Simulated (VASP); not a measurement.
# TiPd (Pmma) in VASP: a series of runs

Runs on TiPd. Level: PBEsol. Tasks: single point.

All numbers are computed with VASP 6.6.1; they aren't measurements. Logs are shortened: lines on timing, memory, paths and dates and some standing lists are left out, and cuts for length are marked.

**1. The cell of the first run**

Symmetry: Pmma, No. 51, orthorhombic system. The conventional cell has a = 4.477 Å, b = 2.718 Å, c = 4.776 Å, α = 90.00°, β = 90.00°, γ = 90.00°. Within 3.5 Å of Pd (site symmetry mm2) lie 8 Ti at 2.67 to 2.81 Å and 4 Pd at 2.72 to 2.86 Å. Ti (site symmetry mm2) has 8 Pd at 2.67 to 2.81 Å and 4 Ti at 2.72 to 2.96 Å within 3.5 Å.

**2. Single point, PBEsol (volume scaled by 0.94)**

File INCAR:

```
PREC = Accurate ; ENCUT = 520
EDIFF = 1E-6 ; ISMEAR = -1
SIGMA = 0.05 ; LREAL = False
LASPH = True ; NELM = 60
ALGO = Fast ; ISIF = 2
LWAVE = False ; LCHARG = False
GGA = PS ; NBANDS = 30
```

File KPOINTS:

```
Automatic mesh
0
Gamma
  6 10 6
```

File POSCAR:

```
TiPd
1.0
    4.4771511526      0.0000000000      0.0000000000
    0.0000000000      2.7184396046      0.0000000000
    0.0000000000      0.0000000000      4.7762476306
Pd Ti
2 2
Direct
    0.7500000000      0.5000000000      0.8133955200
    0.2500000000      0.5000000000      0.1866044800
    0.7500000000      0.0000000000      0.2975221400
    0.2500000000      0.0000000000      0.7024778600
```

Potentials or basis: VASP PAW PBE potentials, release 64 (Pd, Ti_sv).

Command:

```console
$ cat potpaw_PBE.64/Pd/POTCAR potpaw_PBE.64/Ti_sv/POTCAR > POTCAR
$ mpirun -np 1 vasp_std > vasp.out
```

OUTCAR:

```text
PREC = Accurate
   ENCUT = 520
   EDIFF = 1E-6
   ISMEAR = -1
   LREAL = False
   LASPH = True
   NELM = 60
   ISIF = 2
   GGA = PS

 ion  position               nearest neighbor table
   1  0.750  0.500  0.813-   4 2.67   4 2.67   4 2.67   4 2.67   3 2.68   3 2.68   3 2.81   3 2.81
                             2 2.86   2 2.86
   2  0.250  0.500  0.187-   3 2.67   3 2.67   3 2.67   3 2.67   4 2.68   4 2.68   4 2.81   4 2.81
                             1 2.86   1 2.86
   3  0.750  0.000  0.298-   2 2.67   2 2.67   2 2.67   2 2.67   1 2.68   1 2.68   1 2.81   1 2.81

   4  0.250  0.000  0.702-   1 2.67   1 2.67   1 2.67   1 2.67   2 2.68   2 2.68   2 2.81   2 2.81

  LATTYP: Found a simple orthorhombic cell.
 ALAT       =     2.7184396046
 B/A-ratio  =     1.6469562704
 C/A-ratio  =     1.7569813295

  Lattice vectors:

 A1 = (   0.0000000000,  -2.7184396046,   0.0000000000)
 A2 = (   4.4771511526,   0.0000000000,   0.0000000000)
 A3 = (   0.0000000000,   0.0000000000,   4.7762476306)

Analysis of symmetry for initial positions (statically):
=====================================================================
 Subroutine PRICEL returns:
 Original cell was already a primitive cell.

 Routine SETGRP: Setting up the symmetry group for a
 simple orthorhombic supercell.

 Subroutine GETGRP returns: Found  8 space group operations
 (whereof  4 operations were pure point group operations)
 out of a pool of  8 trial point group operations.

The static configuration has the point symmetry C_2h.
 The point group associated with its full space group is D_2h.

Analysis of symmetry for dynamics (positions and initial velocities):
=====================================================================
 Subroutine PRICEL returns:
 Original cell was already a primitive cell.

 Routine SETGRP: Setting up the symmetry group for a
 simple orthorhombic supercell.

 Subroutine GETGRP returns: Found  8 space group operations
 (whereof  4 operations were pure point group operations)
 out of a pool of  8 trial point group operations.

The dynamic configuration has the point symmetry C_2h.
 The point group associated with its full space group is D_2h.

 Subroutine INISYM returns: Found  8 space group operations
 (whereof  4 operations are pure point group operations),
 and found     1 'primitive' translations

----------------------------------------------------------------------------------------

                                     Primitive cell

  volume of cell :      58.1311

  direct lattice vectors                    reciprocal lattice vectors
     4.477151153  0.000000000  0.000000000     0.223356319  0.000000000  0.000000000
     0.000000000  2.718439605  0.000000000     0.000000000  0.367858090  0.000000000
     0.000000000  0.000000000  4.776247631     0.000000000  0.000000000  0.209369379

  length of vectors
     4.477151153  2.718439605  4.776247631     0.223356319  0.367858090  0.209369379

  position of ions in fractional coordinates (direct lattice)
     0.750000000  0.500000000  0.813395520
     0.250000000  0.500000000  0.186604480
     0.750000000  0.000000000  0.297522140
     0.250000000  0.000000000  0.702477860

  ion indices of the primitive-cell ions
   primitive index   ion index
                 1           1
                 2           2
                 3           3
                 4           4

----------------------------------------------------------------------------------------

 KPOINTS: Automatic mesh

Automatic generation of k-mesh.
 Grid dimensions read from file:
 generate k-points for:    6   10    6

 Generating k-lattice:

  Cartesian coordinates                     Fractional coordinates (reciprocal lattice)
     0.037226053  0.000000000  0.000000000     0.166666667  0.000000000  0.000000000
     0.000000000  0.036785809  0.000000000     0.000000000  0.100000000  0.000000000
     0.000000000  0.000000000  0.034894896     0.000000000  0.000000000  0.166666667

  Length of vectors
     0.037226053  0.036785809  0.034894896

  Shift w.r.t. Gamma in fractional coordinates (k-lattice)
     0.000000000  0.000000000  0.000000000

 Subroutine IBZKPT returns following result:
 ===========================================

 Found     96 irreducible k-points:

 Following reciprocal coordinates:
            Coordinates               Weight
  0.000000  0.000000  0.000000      1.000000
  0.166667  0.000000  0.000000      2.000000
  0.333333  0.000000  0.000000      2.000000
  0.500000  0.000000  0.000000      1.000000
  0.000000  0.100000  0.000000      2.000000
  0.166667  0.100000  0.000000      4.000000
[... 16 lines left out ...]
  0.333333  0.500000  0.000000      2.000000
  0.500000  0.500000  0.000000      1.000000
 [... further k-points ...]
   k-points           NKPTS =     96   k-points in BZ     NKDIM =     96   number of bands    NBANDS=     30
   number of dos      NEDOS =    301   number of ions     NIONS =      4
   total plane-waves  NPLWV =  25920
   dimension x,y,z NGX =    36 NGY =   20 NGZ =   36
   dimension x,y,z NGXF=    72 NGYF=   40 NGZF=   72
   ions per type =               2   2
   NGX,Y,Z   is equivalent  to a cutoff of  13.37, 12.23, 12.53 a.u.
   NGXF,Y,Z  is equivalent  to a cutoff of  26.74, 24.46, 25.06 a.u.
 SYSTEM =  unknown system
   PREC   = accura    normal or accurate (medium, high low for compatibility)
   ISTART =      0    job   : 0-new  1-cont  2-samecut
   ICHARG =      2    charge: 1-file 2-atom 10-const
   ISPIN  =      1    spin polarized calculation?
   LNONCOLLINEAR =      F non collinear calculations
   LSORBIT =      F    spin-orbit coupling
   LASPH  =      T    aspherical Exc in radial PAW
   ENCUT  =  520.0 eV  38.22 Ry    6.18 a.u.   8.32  5.05  8.88*2*pi/ulx,y,z
   NELM   =     60;   NELMIN=  2; NELMDL= -5     # of ELM steps
   EDIFF  = 0.1E-05   stopping-criterion for ELM
   LREAL  =      F    real-space projection
   EDIFFG = 0.1E-04   stopping-criterion for IOM
   NSW    =      0    number of steps for IOM
   IBRION =     -1    ionic relax: 0-MD 1-quasi-New 2-CG
   NFREE  =      0    steps in history (QN), initial steepest desc. (CG)
   ISIF   =      2    stress and relaxation
   ISYM   =      2    0-nonsym 1-usesym 2-fastsym
   POTIM  = 0.5000    time-step for ionic-motion
   TEBEG  =    0.0;   TEEND  =   0.0 temperature during run
   PSTRESS=    0.0 pullay stress
   NELECT =      44.0000    total number of electrons
   NUPDOWN=      -1.0000    fix difference up-down
   EMIN   =  10.00;   EMAX   =-10.00  energy-range for DOS
   EFERMI =   0.00;   METHOD = LEGACY
   ISMEAR =    -1;   SIGMA  =   0.05  broadening in eV -4-tet -1-fermi 0-gaus
   EFERMI_NEDOS =   21; number of points for ismear=-14 and -15
   IALGO  =     68    algorithm
   IMIX   =      4    mixing-type and parameters
     AMIX     =   0.40;   BMIX     =  1.00
     AMIX_MAG =   1.60;   BMIX_MAG =  1.00
  volume/ion in A,a.u.               =      14.53        98.07
  Fermi-wavevector in a.u.,A,eV,Ry     =   1.491957  2.819390 30.285692  2.225936
  Thomas-Fermi vector in A             =   2.604546
   LORBIT       =      0    0 simple, 1 ext, 2 COOP (PROOUT), +10 PAW based schemes
   GGA     = PS    functional components
   LHFCALC =     F    Hartree Fock is set to
   AEXX    =    0.0000 exact exchange contribution
   IVDW    =     0    specifies the selected vdW correction
   LEPSILON=     F    determine dielectric tensor
   LRPA    =     F    only Hartree local field effects (RPA)
 non-spin polarized calculation
 RMM-DIIS sequential band-by-band and
  energy-cutoff  :      520.00
  volume of cell :       58.13
 maximum number of plane-waves:      1588
 NGX is ok and might be reduce to    36
   NGX = 17   NGY = 11   NGZ = 17

 number of electron      44.0000016 magnetization

 Free energy of the ion-electron system (eV)
  ---------------------------------------------------
  ext. energy  EPLUGINS =         0.00000000
  ---------------------------------------------------
  free energy    TOTEN  =       -30.85149451 eV

  energy without entropy =      -30.81884749  energy(sigma->0) =      -30.83517100

 E-fermi :  10.7108     XC(G=0): -13.0057

 val. band max:       10.7090941062   @ k =   0.1667   0.4000   0.5000
 cond. band min:      10.7116533913   @ k =   0.5000   0.0000   0.1667
 fundamental gap:      0.0025592851
 Fermi energy:        10.7108392945

 k-point     1 :       0.0000    0.0000    0.0000
  band No.  band energies     occupation
      1     -46.1307      2.00000
      2     -46.0930      2.00000
      3     -22.6242      2.00000
      4     -22.5973      2.00000
      5     -22.4575      2.00000
      6     -22.4452      2.00000
[... 22 lines left out ...]
     29      13.5838      0.00000
     30      13.7486      0.00000

 k-point     2 :       0.1667    0.0000    0.0000
  band No.  band energies     occupation
      1     -46.1279      2.00000
      2     -46.0953      2.00000
      3     -22.6250      2.00000
      4     -22.5970      2.00000
      5     -22.4570      2.00000
      6     -22.4512      2.00000
[... 22 lines left out ...]
     29      13.4277      0.00000
     30      13.5019      0.00000

 k-point     3 :       0.3333    0.0000    0.0000
  band No.  band energies     occupation
      1     -46.1204      2.00000
      2     -46.1016      2.00000
      3     -22.6228      2.00000
      4     -22.6010      2.00000
      5     -22.4606      2.00000
      6     -22.4581      2.00000
[... 22 lines left out ...]
     29      13.4695      0.00000
     30      13.5536      0.00000

 k-point     4 :       0.5000    0.0000    0.0000
  band No.  band energies     occupation
      1     -46.1108      2.00000
      2     -46.1108      2.00000
      3     -22.6126      2.00000
      4     -22.6126      2.00000
      5     -22.4616      2.00000
      6     -22.4616      2.00000
[... 616 lines left out ...]
     29      14.2150      0.00000
     30      15.8023      0.00000

 k-point    23 :       0.3333    0.5000    0.0000
  band No.  band energies     occupation
      1     -46.0323      2.00000
      2     -46.0150      2.00000
      3     -22.6690      2.00000
      4     -22.6447      2.00000
      5     -22.5391      2.00000
      6     -22.5278      2.00000
[... 22 lines left out ...]
     29      14.1923      0.00000
     30      16.3118      0.00000

 k-point    24 :       0.5000    0.5000    0.0000
  band No.  band energies     occupation
      1     -46.0237      2.00000
      2     -46.0237      2.00000
      3     -22.6554      2.00000
      4     -22.6554      2.00000
      5     -22.5319      2.00000
      6     -22.5319      2.00000
[... 22 lines left out ...]
     29      14.7473      0.00000
     30      14.7473      0.00000

 [... further k-points ...]
[... 5 lines left out ...]
  --------------------------------------------------------------------------------------
  -------------------------------------------------------------------------------------
  Total        2.7097257      2.5069352      2.5402386      0.0000000      0.0000000      0.0000000
  in kB       74.6840103     69.0948064     70.0126980      0.0000000      0.0000000      0.0000000
  external PRESSURE =      71.2638382 kB  Pullay stress =       0.0000000 kB

 VOLUME and BASIS-vectors are now :
 -----------------------------------------------------------------------------
  energy-cutoff  :      520.00
  volume of cell :       58.13
      direct lattice vectors                 reciprocal lattice vectors
     4.477151153  0.000000000  0.000000000     0.223356319  0.000000000  0.000000000
     0.000000000  2.718439605  0.000000000     0.000000000  0.367858090  0.000000000
     0.000000000  0.000000000  4.776247631     0.000000000  0.000000000  0.209369379

 POSITION                                       TOTAL-FORCE (eV/Angst)
 -----------------------------------------------------------------------------------
      3.35786      1.35922      3.88498         0.000000     -0.000000     -0.062799
      1.11929      1.35922      0.89127         0.000000      0.000000      0.062799
      3.35786      0.00000      1.42104         0.000000     -0.000000      0.185261
      1.11929      0.00000      3.35521        -0.000000     -0.000000     -0.185261
 -----------------------------------------------------------------------------------
    total drift:                                0.000000      0.000000     -0.000000

  FREE ENERGIE OF THE ION-ELECTRON SYSTEM (eV)
  ---------------------------------------------------
  free  energy   TOTEN  =       -30.8514945101 eV

  energy  without entropy=      -30.8188474884  energy(sigma->0) =      -30.83517100
```

Wall time 3.3 min (1 thread of Intel Xeon Platinum 8488C (Sapphire Rapids), shared host); peak memory 0.27 GiB.

What came out:

```yaml
Free_energy: -30.8515 eV
Pressure: 7.1 GPa
Largest_force: 0.185 eV/Å
Band_gap_on_the_k_mesh: zero (band 22 reaches 11.65 eV, above the bottom of band 23 at 9.90 eV)
```

Forces on the atoms (eV/Å):
```
Pd   0.000  0.000 -0.063
Pd   0.000  0.000  0.063
Ti   0.000  0.000  0.185
Ti   0.000  0.000 -0.185
```

Stress tensor (GPa, compression positive):
```
7.47 0.00 0.00
0.00 6.91 0.00
0.00 0.00 7.00
```

Caveat: the PAW data sets were made with another functional, which shifts forces and pressure a little.

**3. Single point, PBEsol (volume scaled by 0.96)**

File INCAR:

```
SYSTEM = TiPd
ALGO     = Fast           ! electronic algorithm
EDIFF    = 1E-6           ! SCF threshold, eV
ENCUT    = 520            ! plane-wave cutoff, eV
GGA      = PS             ! functional
ISIF     = 2              ! what is computed and relaxed
ISMEAR   = -1             ! smearing method
LASPH    = .TRUE.         ! aspherical terms in the spheres
LCHARG   = .FALSE.        ! write CHGCAR
LREAL    = .FALSE.        ! projectors in reciprocal space
LWAVE    = .FALSE.        ! write WAVECAR
NBANDS   = 30             ! bands
NELM     = 80             ! most SCF steps
PREC     = Accurate       ! precision mode
SIGMA    = 0.05           ! smearing width, eV
```

File KPOINTS:

```
k-points
0
G
  6 10 6
  0 0 0
```

File POSCAR:

```
TiPd
1.0
    4.5086814249      0.0000000000      0.0000000000
    0.0000000000      2.7375841763      0.0000000000
    0.0000000000      0.0000000000      4.8098842855
Pd Ti
2 2
Direct
    0.7500000000      0.5000000000      0.8133955200
    0.2500000000      0.5000000000      0.1866044800
    0.7500000000      0.0000000000      0.2975221400
    0.2500000000      0.0000000000      0.7024778600
```

Potentials or basis: VASP PAW PBE potentials, release 64 (Pd, Ti_sv).

Command:

```console
$ cat potpaw_PBE.64/Pd/POTCAR potpaw_PBE.64/Ti_sv/POTCAR > POTCAR
$ mpirun -np 1 vasp_std > vasp.out
```

Run time: 3.5 min. Hardware: 1 thread of Intel Xeon Platinum 8488C (Sapphire Rapids), shared host; peak memory 0.27 GiB.

Results (log left out):

* Free energy: -30.8907 eV
* Pressure: 2.9 GPa
* Largest force: 0.114 eV/Å
* Band gap on the k mesh: zero (band 22 reaches 11.33 eV, above the bottom of band 23 at 9.62 eV)

Forces on the atoms (eV/Å):
```
Pd   0.000  0.000 -0.041
Pd   0.000  0.000  0.041
Ti   0.000  0.000  0.114
Ti   0.000  0.000 -0.114
```

Stress tensor (GPa, compression positive):
```
3.15 0.00 0.00
0.00 2.74 0.00
0.00 0.00 2.89
```

Levels at points of the mesh, in eV from the Fermi level:
| k point | band 20 | band 21 | band 22 | band 23 | band 24 | band 25 |
| --- | --- | --- | --- | --- | --- | --- |
| (0.00, 0.00, 0.00) | -1.88 | -0.71 | -0.27 | -0.08 | 0.30 | 0.51 |
| (0.50, 0.00, 0.00) | -2.34 | -0.71 | -0.71 | 0.45 | 0.45 | 0.84 |
| (0.00, 0.50, 0.00) | -1.43 | -1.34 | -0.77 | -0.02 | 0.32 | 0.84 |
| (0.50, 0.50, 0.00) | -0.69 | -0.61 | -0.61 | 0.40 | 0.40 | 0.82 |
| (0.00, 0.00, 0.50) | -2.35 | -1.03 | -0.47 | -0.34 | 0.07 | 0.17 |
| (0.50, 0.00, 0.50) | -2.23 | -1.55 | -1.55 | -0.78 | -0.78 | 0.90 |
| (0.00, 0.50, 0.50) | -0.44 | -0.23 | 0.37 | 0.39 | 0.41 | 0.65 |
| (0.50, 0.50, 0.50) | 0.05 | 0.93 | 0.93 | 1.15 | 1.15 | 1.37 |

Caveat: the PAW data sets were made with another functional, which shifts forces and pressure a little.

(Part 1 of 2 ends here.)
